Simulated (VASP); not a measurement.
# MoN2 (P4/mbm) in VASP: reference runs

Reference runs on MoN2: the cell as given and a disturbed copy, then over a range of volumes.

All numbers are computed with VASP 6.6.1; they aren't measurements. Logs are shortened: lines on timing, memory, paths and dates and some standing lists are left out, and cuts for length are marked.

## Step 1: The structure

It takes space group P4/mbm (No. 127, tetragonal). The conventional cell has a = 4.348 Å, b = 4.348 Å, c = 2.767 Å, α = 90.00°, β = 90.00°, γ = 90.00°. Around Mo (site symmetry 4/m) lie 8 N at 2.24 Å. Around N (site symmetry m2m) lie 1 N at 1.37 Å.

Measurements of this composition are mostly on another form, of space group No. 160.

## Step 2: Single point, PBEsol

Input file INCAR:

```
PREC     = Accurate       # precision mode
ENCUT    = 520            # plane-wave cutoff, eV
EDIFF    = 1E-7           # SCF threshold, eV
ISMEAR   = -1             # smearing method
SIGMA    = 0.05           # smearing width, eV
LREAL    = F              # projectors in reciprocal space
LASPH    = T              # aspherical terms in the spheres
NELM     = 60             # most SCF steps
ALGO     = Normal         # electronic algorithm
ISIF     = 2              # what is computed and relaxed
LWAVE    = F              # write WAVECAR
LCHARG   = F              # write CHGCAR
GGA      = PS             # functional
NBANDS   = 33             # bands
KPAR     = 2
```

Input file KPOINTS:

```
Automatic mesh
0
Gamma
  6 6 10
```

Input file POSCAR:

```
MoN2
1.0
    4.3480530000      0.0000000000      0.0000000000
    0.0000000000      4.3480530000      0.0000000000
    0.0000000000      0.0000000000      2.7674600000
Mo N
2 4
Direct
    0.0000000000      0.0000000000      0.0000000000
    0.5000000000      0.5000000000      0.0000000000
    0.6116470000      0.8883530000      0.5000000000
    0.3883530000      0.1116470000      0.5000000000
    0.1116470000      0.6116470000      0.5000000000
    0.8883530000      0.3883530000      0.5000000000
```

Potentials or basis: VASP PAW PBE potentials, release 64 (Mo_sv, N).

Started as:

```bash
cat potpaw_PBE.64/Mo_sv/POTCAR potpaw_PBE.64/N/POTCAR > POTCAR
mpirun -np 2 vasp_std > vasp.out
```

OUTCAR:

```text
PREC = Accurate
   ENCUT = 520
   EDIFF = 1E-7
   ISMEAR = -1
   LREAL = F
   LASPH = T
   NELM = 60
   ISIF = 2
   GGA = PS

 ion  position               nearest neighbor table
   1  0.000  0.000  0.000-   3 2.24   4 2.24   5 2.24   6 2.24   3 2.24   4 2.24   5 2.24   6 2.24
                             2 3.07   2 3.07   2 3.07   2 3.07
   2  0.500  0.500  0.000-   3 2.24   4 2.24   5 2.24   6 2.24   3 2.24   4 2.24   5 2.24   6 2.24
                             1 3.07   1 3.07   1 3.07   1 3.07
   3  0.612  0.888  0.500-   4 1.37   2 2.24   1 2.24   1 2.24   2 2.24
   4  0.388  0.112  0.500-   3 1.37   2 2.24   1 2.24   1 2.24   2 2.24
   5  0.112  0.612  0.500-   6 1.37   2 2.24   1 2.24   1 2.24   2 2.24
   6  0.888  0.388  0.500-   5 1.37   2 2.24   1 2.24   1 2.24   2 2.24

  LATTYP: Found a simple tetragonal cell.
 ALAT       =     4.3480530000
 C/A-ratio  =     0.6364825820

  Lattice vectors:

 A1 = (   4.3480530000,   0.0000000000,   0.0000000000)
 A2 = (   0.0000000000,   4.3480530000,   0.0000000000)
 A3 = (   0.0000000000,   0.0000000000,   2.7674600000)

Analysis of symmetry for initial positions (statically):
=====================================================================
 Subroutine PRICEL returns:
 Original cell was already a primitive cell.

 Routine SETGRP: Setting up the symmetry group for a
 simple tetragonal supercell.

 Subroutine GETGRP returns: Found 16 space group operations
 (whereof  8 operations were pure point group operations)
 out of a pool of 16 trial point group operations.

The static configuration has the point symmetry C_4h.
 The point group associated with its full space group is D_4h.

Analysis of symmetry for dynamics (positions and initial velocities):
=====================================================================
 Subroutine PRICEL returns:
 Original cell was already a primitive cell.

 Routine SETGRP: Setting up the symmetry group for a
 simple tetragonal supercell.

 Subroutine GETGRP returns: Found 16 space group operations
 (whereof  8 operations were pure point group operations)
 out of a pool of 16 trial point group operations.

The dynamic configuration has the point symmetry C_4h.
 The point group associated with its full space group is D_4h.

 Subroutine INISYM returns: Found 16 space group operations
 (whereof  8 operations are pure point group operations),
 and found     1 'primitive' translations

----------------------------------------------------------------------------------------

                                     Primitive cell

  volume of cell :      52.3204

  direct lattice vectors                    reciprocal lattice vectors
     4.348053000  0.000000000  0.000000000     0.229987997  0.000000000  0.000000000
     0.000000000  4.348053000  0.000000000     0.000000000  0.229987997  0.000000000
     0.000000000  0.000000000  2.767460000     0.000000000  0.000000000  0.361342169

  length of vectors
     4.348053000  4.348053000  2.767460000     0.229987997  0.229987997  0.361342169

  position of ions in fractional coordinates (direct lattice)
     0.000000000  0.000000000  0.000000000
     0.500000000  0.500000000  0.000000000
     0.611647000  0.888353000  0.500000000
     0.388353000  0.111647000  0.500000000
     0.111647000  0.611647000  0.500000000
     0.888353000  0.388353000  0.500000000

  ion indices of the primitive-cell ions
   primitive index   ion index
                 1           1
                 2           2
                 3           3
                 4           4
                 5           5
                 6           6

----------------------------------------------------------------------------------------

 KPOINTS: Automatic mesh

Automatic generation of k-mesh.
 Grid dimensions read from file:
 generate k-points for:    6    6   10

 Generating k-lattice:

  Cartesian coordinates                     Fractional coordinates (reciprocal lattice)
     0.038331333  0.000000000  0.000000000     0.166666667  0.000000000  0.000000000
     0.000000000  0.038331333  0.000000000     0.000000000  0.166666667  0.000000000
     0.000000000  0.000000000  0.036134217     0.000000000  0.000000000  0.100000000

  Length of vectors
     0.038331333  0.038331333  0.036134217

  Shift w.r.t. Gamma in fractional coordinates (k-lattice)
     0.000000000  0.000000000  0.000000000

 Subroutine IBZKPT returns following result:
 ===========================================

 Found     60 irreducible k-points:

 Following reciprocal coordinates:
            Coordinates               Weight
  0.000000  0.000000  0.000000      1.000000
  0.166667  0.000000  0.000000      4.000000
  0.333333  0.000000  0.000000      4.000000
  0.500000  0.000000  0.000000      2.000000
  0.166667  0.166667  0.000000      4.000000
  0.333333  0.166667  0.000000      8.000000
[... 16 lines left out ...]
  0.333333  0.000000  0.200000      8.000000
  0.500000  0.000000  0.200000      4.000000
 [... further k-points ...]
   k-points           NKPTS =     60   k-points in BZ     NKDIM =     60   number of bands    NBANDS=     33
   number of dos      NEDOS =    301   number of ions     NIONS =      6
   total plane-waves  NPLWV =  24576
   dimension x,y,z NGX =    32 NGY =   32 NGZ =   24
   dimension x,y,z NGXF=    64 NGYF=   64 NGZF=   48
   ions per type =               2   4
   NGX,Y,Z   is equivalent  to a cutoff of  12.24, 12.24, 14.42 a.u.
   NGXF,Y,Z  is equivalent  to a cutoff of  24.47, 24.47, 28.83 a.u.
 SYSTEM =  unknown system
   PREC   = accura    normal or accurate (medium, high low for compatibility)
   ISTART =      0    job   : 0-new  1-cont  2-samecut
   ICHARG =      2    charge: 1-file 2-atom 10-const
   ISPIN  =      1    spin polarized calculation?
   LNONCOLLINEAR =      F non collinear calculations
   LSORBIT =      F    spin-orbit coupling
   LASPH  =      T    aspherical Exc in radial PAW
   ENCUT  =  520.0 eV  38.22 Ry    6.18 a.u.   8.08  8.08  5.15*2*pi/ulx,y,z
   NELM   =     60;   NELMIN=  2; NELMDL= -5     # of ELM steps
   EDIFF  = 0.1E-06   stopping-criterion for ELM
   LREAL  =      F    real-space projection
   EDIFFG = 0.1E-05   stopping-criterion for IOM
   NSW    =      0    number of steps for IOM
   IBRION =     -1    ionic relax: 0-MD 1-quasi-New 2-CG
   NFREE  =      0    steps in history (QN), initial steepest desc. (CG)
   ISIF   =      2    stress and relaxation
   ISYM   =      2    0-nonsym 1-usesym 2-fastsym
   POTIM  = 0.5000    time-step for ionic-motion
   TEBEG  =    0.0;   TEEND  =   0.0 temperature during run
   PSTRESS=    0.0 pullay stress
   NELECT =      48.0000    total number of electrons
   NUPDOWN=      -1.0000    fix difference up-down
   EMIN   =  10.00;   EMAX   =-10.00  energy-range for DOS
   EFERMI =   0.00;   METHOD = LEGACY
   ISMEAR =    -1;   SIGMA  =   0.05  broadening in eV -4-tet -1-fermi 0-gaus
   EFERMI_NEDOS =   21; number of points for ismear=-14 and -15
   IALGO  =     38    algorithm
   IMIX   =      4    mixing-type and parameters
     AMIX     =   0.40;   BMIX     =  1.00
     AMIX_MAG =   1.60;   BMIX_MAG =  1.00
  volume/ion in A,a.u.               =       8.72        58.85
  Fermi-wavevector in a.u.,A,eV,Ry     =   1.590736  3.006056 34.428761  2.530443
  Thomas-Fermi vector in A             =   2.689385
   LORBIT       =      0    0 simple, 1 ext, 2 COOP (PROOUT), +10 PAW based schemes
   GGA     = PS    functional components
   LHFCALC =     F    Hartree Fock is set to
   AEXX    =    0.0000 exact exchange contribution
   IVDW    =     0    specifies the selected vdW correction
   LEPSILON=     F    determine dielectric tensor
   LRPA    =     F    only Hartree local field effects (RPA)
 non-spin polarized calculation
  energy-cutoff  :      520.00
  volume of cell :       52.32
 maximum number of plane-waves:      1444
   NGX = 17   NGY = 17   NGZ = 11

 number of electron      47.9999998 magnetization

 Free energy of the ion-electron system (eV)
  ---------------------------------------------------
  ext. energy  EPLUGINS =         0.00000000
  ---------------------------------------------------
  free energy    TOTEN  =       -58.68664538 eV

  energy without entropy =      -58.66688375  energy(sigma->0) =      -58.67676456

 E-fermi :  11.9687     XC(G=0): -13.8570

 val. band max:       11.9453445814   @ k =   0.1667   0.1667   0.3000
 cond. band min:      11.9755336449   @ k =   0.3333   0.0000   0.4000
 fundamental gap:      0.0301890635
 Fermi energy:        11.9687275791

 k-point     1 :       0.0000    0.0000    0.0000
  band No.  band energies     occupation
      1     -49.9957      2.00000
      2     -49.9362      2.00000
      3     -24.2051      2.00000
      4     -24.2051      2.00000
      5     -23.8701      2.00000
      6     -23.8701      2.00000
[... 25 lines left out ...]
     32      17.7501      0.00000
     33      19.2704      0.00000

 k-point     2 :       0.1667    0.0000    0.0000
  band No.  band energies     occupation
      1     -49.9917      2.00000
      2     -49.9401      2.00000
      3     -24.1880      2.00000
      4     -24.1832      2.00000
      5     -23.8982      2.00000
      6     -23.8930      2.00000
[... 25 lines left out ...]
     32      17.4383      0.00000
     33      18.8701      0.00000
[... 754 lines left out ...]
     32      17.2282      0.00000
     33      20.0240      0.00000

 k-point    24 :       0.5000    0.0000    0.2000
  band No.  band energies     occupation
      1     -49.9303      2.00000
      2     -49.9303      2.00000
      3     -24.1428      2.00000
      4     -24.1428      2.00000
      5     -24.0061      2.00000
      6     -24.0061      2.00000
[... 25 lines left out ...]
     32      16.6653      0.00000
     33      20.0962      0.00000

 [... further k-points ...]

------------------------ aborting loop because EDIFF is reached ----------------------------------------

  FORCE on cell =-STRESS in cart. coord.  units (eV):
  Direction    XX          YY          ZZ          XY          YZ          ZX
  --------------------------------------------------------------------------------------
  -------------------------------------------------------------------------------------
  Total       -4.2269044     -4.2269044     -4.8066169      0.0000000      0.0000000      0.0000000
  in kB     -129.4380616   -129.4380616   -147.1902623      0.0000000      0.0000000      0.0000000
  external PRESSURE =    -135.3554619 kB  Pullay stress =       0.0000000 kB

 VOLUME and BASIS-vectors are now :
 -----------------------------------------------------------------------------
  energy-cutoff  :      520.00
  volume of cell :       52.32
      direct lattice vectors                 reciprocal lattice vectors
     4.348053000  0.000000000  0.000000000     0.229987997  0.000000000  0.000000000
     0.000000000  4.348053000  0.000000000     0.000000000  0.229987997  0.000000000
     0.000000000  0.000000000  2.767460000     0.000000000  0.000000000  0.361342169

 POSITION                                       TOTAL-FORCE (eV/Angst)
 -----------------------------------------------------------------------------------
      0.00000      0.00000      0.00000         0.000000      0.000000     -0.000000
      2.17403      2.17403      0.00000         0.000000      0.000000     -0.000000
      2.65947      3.86261      1.38373         0.110751     -0.110751     -0.000000
      1.68858      0.48545      1.38373        -0.110751      0.110751      0.000000
      0.48545      2.65947      1.38373         0.110751      0.110751     -0.000000
      3.86261      1.68858      1.38373        -0.110751     -0.110751     -0.000000
 -----------------------------------------------------------------------------------
    total drift:                               -0.000000     -0.000000     -0.000000

  FREE ENERGIE OF THE ION-ELECTRON SYSTEM (eV)
  ---------------------------------------------------
  free  energy   TOTEN  =       -58.6866453774 eV

  energy  without entropy=      -58.6668837460  energy(sigma->0) =      -58.67676456
```

Wall time 30 s (2 MPI ranks of Intel Xeon Platinum 8488C (Sapphire Rapids), shared host); peak memory 0.21 GiB.

Results:

```yaml
Free_energy: -58.6866 eV
Pressure: -13.5 GPa
Largest_force: 0.157 eV/Å
Band_gap_on_the_k_mesh: none (metal or under the smearing width)
```

Forces in eV/Å, atoms in the order of the input:
```
Mo   0.000  0.000  0.000
Mo   0.000  0.000  0.000
N    0.111 -0.111  0.000
N   -0.111  0.111  0.000
N    0.111  0.111  0.000
N   -0.111 -0.111  0.000
```

Caveat: the PAW data sets were made with another functional, which shifts forces and pressure a little.

## Step 3: Equation of state, PBEsol, 8.20 Å³/atom (volume scaled by 0.94)

INCAR is that of step 2.

KPOINTS is that of step 2.

POSCAR: that of step 2 with these lines changed.

```diff
@@ -2,5 +2,5 @@
 1.0
-    4.3480530000      0.0000000000      0.0000000000
-    0.0000000000      4.3480530000      0.0000000000
-    0.0000000000      0.0000000000      2.7674600000
+    4.2592923188      0.0000000000      0.0000000000
+    0.0000000000      4.2592923188      0.0000000000
+    0.0000000000      0.0000000000      2.7109653724
 Mo N
```

Potentials or basis: VASP PAW PBE potentials, release 64 (Mo_sv, N).

Started as:

```bash
cat potpaw_PBE.64/Mo_sv/POTCAR potpaw_PBE.64/N/POTCAR > POTCAR
mpirun -np 2 vasp_std > vasp.out
```

Wall time 32 s (2 MPI ranks of Intel Xeon Platinum 8488C (Sapphire Rapids), shared host); peak memory 0.19 GiB.

Results (log left out):

| Property | Result |
| --- | --- |
| Free energy | -58.7350 eV |
| Pressure | 9.4 GPa |
| Largest force | 0.732 eV/Å |
| Band gap on the k mesh | none (metal or under the smearing width) |

Caveat: the PAW data sets were made with another functional, which shifts forces and pressure a little.

## Step 4: Equation of state, PBEsol, 8.37 Å³/atom (volume scaled by 0.96)

INCAR is that of step 3.

KPOINTS is that of step 3.

POSCAR: that of step 3 with these lines changed.

```diff
@@ -2,5 +2,5 @@
 1.0
-    4.2592923188      0.0000000000      0.0000000000
-    0.0000000000      4.2592923188      0.0000000000
-    0.0000000000      0.0000000000      2.7109653724
+    4.2892883234      0.0000000000      0.0000000000
+    0.0000000000      4.2892883234      0.0000000000
+    0.0000000000      0.0000000000      2.7300573069
 Mo N
```

Started as:

```bash
cat potpaw_PBE.64/Mo_sv/POTCAR potpaw_PBE.64/N/POTCAR > POTCAR
mpirun -np 2 vasp_std > vasp.out
```

It took 26 s on 2 MPI ranks of Intel Xeon Platinum 8488C (Sapphire Rapids), shared host; peak memory 0.19 GiB.

The run converged. Its results:

- Free energy: -58.7696 eV
- Pressure: 0.9 GPa
- Largest force: 0.528 eV/Å
- Band gap on the k mesh: none (metal or under the smearing width)

Caveat: the PAW data sets were made with another functional, which shifts forces and pressure a little.

## Step 5: Equation of state, PBEsol, 8.55 Å³/atom (volume scaled by 0.98)

INCAR is that of step 4.

KPOINTS is that of step 4.

POSCAR: that of step 4 with these lines changed.

```diff
@@ -2,5 +2,5 @@
 1.0
-    4.2892883234      0.0000000000      0.0000000000
-    0.0000000000      4.2892883234      0.0000000000
-    0.0000000000      0.0000000000      2.7300573069
+    4.3188705570      0.0000000000      0.0000000000
+    0.0000000000      4.3188705570      0.0000000000
+    0.0000000000      0.0000000000      2.7488858833
 Mo N
```

Started as:

```bash
cat potpaw_PBE.64/Mo_sv/POTCAR potpaw_PBE.64/N/POTCAR > POTCAR
mpirun -np 2 vasp_std > vasp.out
```

Wall time 24 s (2 MPI ranks of Intel Xeon Platinum 8488C (Sapphire Rapids), shared host); peak memory 0.2 GiB.

Results (log left out):

```yaml
Free_energy: -58.7516 eV
Pressure: -6.7 GPa
Largest_force: 0.337 eV/Å
Band_gap_on_the_k_mesh: none (metal or under the smearing width)
```

Caveat: the PAW data sets were made with another functional, which shifts forces and pressure a little.

## Step 6: Equation of state, PBEsol, 8.89 Å³/atom (volume scaled by 1.02)

INCAR is that of step 5.

KPOINTS is that of step 5.

POSCAR: that of step 5 with these lines changed.

```diff
@@ -2,5 +2,5 @@
 1.0
-    4.3188705570      0.0000000000      0.0000000000
-    0.0000000000      4.3188705570      0.0000000000
-    0.0000000000      0.0000000000      2.7488858833
+    4.3768488922      0.0000000000      0.0000000000
+    0.0000000000      4.3768488922      0.0000000000
+    0.0000000000      0.0000000000      2.7857880838
 Mo N
```

Potentials or basis: VASP PAW PBE potentials, release 64 (Mo_sv, N).

Started as:

```bash
cat potpaw_PBE.64/Mo_sv/POTCAR potpaw_PBE.64/N/POTCAR > POTCAR
mpirun -np 2 vasp_std > vasp.out
```

Wall time 36 s (2 MPI ranks of Intel Xeon Platinum 8488C (Sapphire Rapids), shared host); peak memory 0.21 GiB.

Results (log left out):

| Property | Result |
| --- | --- |
| Free energy | -58.5795 eV |
| Pressure | -19.6 GPa |
| Largest force | 0.013 eV/Å |
| Band gap on the k mesh | none (metal or under the smearing width) |

Caveat: the PAW data sets were made with another functional, which shifts forces and pressure a little.

## Step 7: Equation of state, PBEsol, 9.07 Å³/atom (volume scaled by 1.04)

INCAR is that of step 6.

KPOINTS is that of step 6.

POSCAR: that of step 6 with these lines changed.

```diff
@@ -2,5 +2,5 @@
 1.0
-    4.3768488922      0.0000000000      0.0000000000
-    0.0000000000      4.3768488922      0.0000000000
-    0.0000000000      0.0000000000      2.7857880838
+    4.4052707853      0.0000000000      0.0000000000
+    0.0000000000      4.4052707853      0.0000000000
+    0.0000000000      0.0000000000      2.8038781237
 Mo N
```

Started as:

```bash
cat potpaw_PBE.64/Mo_sv/POTCAR potpaw_PBE.64/N/POTCAR > POTCAR
mpirun -np 2 vasp_std > vasp.out
```

It took 49 s on 2 MPI ranks of Intel Xeon Platinum 8488C (Sapphire Rapids), shared host; peak memory 0.22 GiB.

Results (log left out):

```
Free energy            : -58.4350 eV
Pressure               : -25.0 GPa
Largest force          : 0.173 eV/Å
Band gap on the k mesh : none (metal or under the smearing width)
```

Caveat: the PAW data sets were made with another functional, which shifts forces and pressure a little.

## Step 8: Equation of state, PBEsol, 9.24 Å³/atom (volume scaled by 1.06)

INCAR is that of step 7.

KPOINTS is that of step 7.

POSCAR: that of step 7 with these lines changed.

```diff
@@ -2,5 +2,5 @@
 1.0
-    4.4052707853      0.0000000000      0.0000000000
-    0.0000000000      4.4052707853      0.0000000000
-    0.0000000000      0.0000000000      2.8038781237
+    4.4333305914      0.0000000000      0.0000000000
+    0.0000000000      4.4333305914      0.0000000000
+    0.0000000000      0.0000000000      2.8217377015
 Mo N
```

Started as:

```bash
cat potpaw_PBE.64/Mo_sv/POTCAR potpaw_PBE.64/N/POTCAR > POTCAR
mpirun -np 2 vasp_std > vasp.out
```

Wall time 46 s (2 MPI ranks of Intel Xeon Platinum 8488C (Sapphire Rapids), shared host); peak memory 0.22 GiB.

Results (log left out):

- Free energy: -58.2571 eV
- Pressure: -29.8 GPa
- Largest force: 0.325 eV/Å
- Band gap on the k mesh: none (metal or under the smearing width)

Caveat: the PAW data sets were made with another functional, which shifts forces and pressure a little.

(Continued in part 2 of 2.)
